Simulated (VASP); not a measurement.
Something may be wrong with this VASP 6.6.1 calculation of Nb3Al.

Contents of INCAR:

```
SYSTEM = Nb3Al
PREC = Accurate ; ENCUT = 520
EDIFF = 1E-6 ; ISMEAR = -1
SIGMA = 0.02 ; LREAL = .FALSE.
LASPH = .TRUE. ; NELM = 84
ALGO = Normal ; ISIF = 2
LWAVE = .FALSE. ; LCHARG = .FALSE.
GGA = BF ; LUSE_VDW = .TRUE.
ZAB_VDW = -1.8867
```

The input Nb3Al.cif:

```cif
data_Nb3Al
_cell_length_a 5.20732441
_cell_length_b 5.20732441
_cell_length_c 5.20732441
_cell_angle_alpha 90.00000000
_cell_angle_beta 90.00000000
_cell_angle_gamma 90.00000000
_space_group_name_H-M_alt 'Pm-3n'
_space_group_name_Hall '-P 4n 2 3'
_space_group_IT_number 223
loop_
_space_group_symop_operation_xyz
'x,y,z'
'-x,-y,-z'
'-y+1/2,x+1/2,z+1/2'
'y+1/2,-x+1/2,-z+1/2'
'-x,-y,z'
'x,y,-z'
'y+1/2,-x+1/2,z+1/2'
'-y+1/2,x+1/2,-z+1/2'
'x,-y,-z'
'-x,y,z'
'-y+1/2,-x+1/2,-z+1/2'
'y+1/2,x+1/2,z+1/2'
'-x,y,-z'
'x,-y,z'
'y+1/2,x+1/2,-z+1/2'
'-y+1/2,-x+1/2,z+1/2'
'z,x,y'
'-z,-x,-y'
'z+1/2,-y+1/2,x+1/2'
'-z+1/2,y+1/2,-x+1/2'
'z,-x,-y'
'-z,x,y'
'z+1/2,y+1/2,-x+1/2'
'-z+1/2,-y+1/2,x+1/2'
'-z,x,-y'
'z,-x,y'
'-z+1/2,-y+1/2,-x+1/2'
'z+1/2,y+1/2,x+1/2'
'-z,-x,y'
'z,x,-y'
'-z+1/2,y+1/2,x+1/2'
'z+1/2,-y+1/2,-x+1/2'
'y,z,x'
'-y,-z,-x'
'x+1/2,z+1/2,-y+1/2'
'-x+1/2,-z+1/2,y+1/2'
'-y,z,-x'
'y,-z,x'
'-x+1/2,z+1/2,y+1/2'
'x+1/2,-z+1/2,-y+1/2'
'-y,-z,x'
'y,z,-x'
'-x+1/2,-z+1/2,-y+1/2'
'x+1/2,z+1/2,y+1/2'
'y,-z,-x'
'-y,z,x'
'x+1/2,-z+1/2,y+1/2'
'-x+1/2,z+1/2,-y+1/2'
loop_
_atom_site_label
_atom_site_type_symbol
_atom_site_symmetry_multiplicity
_atom_site_Wyckoff_symbol
_atom_site_fract_x
_atom_site_fract_y
_atom_site_fract_z
_atom_site_occupancy
Nb1 Nb 6 c 0.5000000000 0.2500000000 0.0000000000 1
Al1 Al 2 a 0.5000000000 0.5000000000 0.5000000000 1
```

KPOINTS

```
Automatic mesh
0
G
  1 1 1
  0 0 0
```

The input POSCAR:

```
Nb Al
 1.0000000000000000
     5.2073244100000000    0.0000000000000000    0.0000000000000000
     0.0000000000000000    5.2073244100000000    0.0000000000000000
     0.0000000000000000    0.0000000000000000    5.2073244100000000
 Nb  Al 
   6   2
Cartesian
  2.6036622049999996  1.3018311024999998  0.0000000000000000
  2.6036622050000000  3.9054933075000000  0.0000000000000000
  1.3018311025000000  0.0000000000000000  2.6036622050000000
  3.9054933075000000  0.0000000000000003  2.6036622050000000
  0.0000000000000000  2.6036622049999996  1.3018311024999998
  0.0000000000000000  2.6036622050000000  3.9054933075000000
  2.6036622049999996  2.6036622049999996  2.6036622049999996
  0.0000000000000003  0.0000000000000000  0.0000000000000000
```

Potentials or basis: VASP PAW PBE potentials, release 64 (Nb_sv, Al).

Run with:

```bash
$ ase convert -i cif -o vasp Nb3Al.cif POSCAR
$ cat potpaw_PBE.64/Nb_sv/POTCAR potpaw_PBE.64/Al/POTCAR > POTCAR
$ mpirun -np 1 vasp_std > vasp.out
```

OUTCAR:

```text
SYSTEM = Nb3Al
   PREC = Accurate
   ENCUT = 520
   EDIFF = 1E-6
   ISMEAR = -1
   LREAL = .FALSE.
   LASPH = .TRUE.
   NELM = 84
   ISIF = 2
   GGA = BF

 ion  position               nearest neighbor table
   1  0.500  0.250  0.000-   2 2.60   2 2.60   8 2.91   7 2.91   7 2.91   8 2.91
   2  0.500  0.750  0.000-   1 2.60   1 2.60   8 2.91   7 2.91   7 2.91   8 2.91
   3  0.250  0.000  0.500-   4 2.60   4 2.60   8 2.91   8 2.91   7 2.91   7 2.91
   4  0.750  0.000  0.500-   3 2.60   3 2.60   8 2.91   8 2.91   7 2.91   7 2.91
   5  0.000  0.500  0.250-   6 2.60   6 2.60   8 2.91   7 2.91   8 2.91   7 2.91
   6  0.000  0.500  0.750-   5 2.60   5 2.60   8 2.91   7 2.91   8 2.91   7 2.91
[... 201 lines left out ...]
 -----------------------------------------------------------------------------
  energy-cutoff  :      520.00
  volume of cell :      141.20
      direct lattice vectors                 reciprocal lattice vectors
     5.207324410  0.000000000  0.000000000     0.192037200  0.000000000  0.000000000
     0.000000000  5.207324410  0.000000000     0.000000000  0.192037200  0.000000000
     0.000000000  0.000000000  5.207324410     0.000000000  0.000000000  0.192037200

 POSITION                                       TOTAL-FORCE (eV/Angst)
 -----------------------------------------------------------------------------------
      2.60366      1.30183      0.00000         0.000000     -0.000000     -0.000000
      2.60366      3.90549      0.00000         0.000000      0.000000      0.000000
      1.30183      0.00000      2.60366        -0.000000     -0.000000      0.000000
      3.90549      0.00000      2.60366         0.000000      0.000000     -0.000000
      0.00000      2.60366      1.30183        -0.000000     -0.000000     -0.000000
      0.00000      2.60366      3.90549         0.000000      0.000000      0.000000
      2.60366      2.60366      2.60366        -0.000000     -0.000000     -0.000000
      0.00000      0.00000      0.00000        -0.000000     -0.000000     -0.000000
 -----------------------------------------------------------------------------------
    total drift:                                0.000000     -0.000000      0.000000

  FREE ENERGIE OF THE ION-ELECTRON SYSTEM (eV)
  ---------------------------------------------------
  free  energy   TOTEN  =       -59.1056617199 eV

  energy  without entropy=      -59.1056595746  energy(sigma->0) =      -59.10566065

Total vdW correction in eV:     10.1273207
```

On the terminal:

```text
POSCAR found type information on POSCAR NbAl
 POSCAR found :  2 types and       8 ions
 scaLAPACK will be used

[... 29 lines left out ...]
 FFT: planning ... GRIDC
 FFT: planning ... GRID_SOFT
 FFT: planning ... GRID
 WAVECAR not read
 entering main loop
```

Problem. How did it end, and where is the flaw?

Solution. The calculation finished and met its thresholds. The input holds a flaw that was put in on purpose: one k point for a small cell (k = 1 × 1 × 1). The program doesn't stop on it, so the numbers can't be trusted though the run ends normally.

Timing: the BEEF-vdW single point behind this (8 atoms in its input) took 1.7 min of wall time on one MPI rank of Intel Xeon Platinum 8488C (Sapphire Rapids). The host was shared with other jobs.
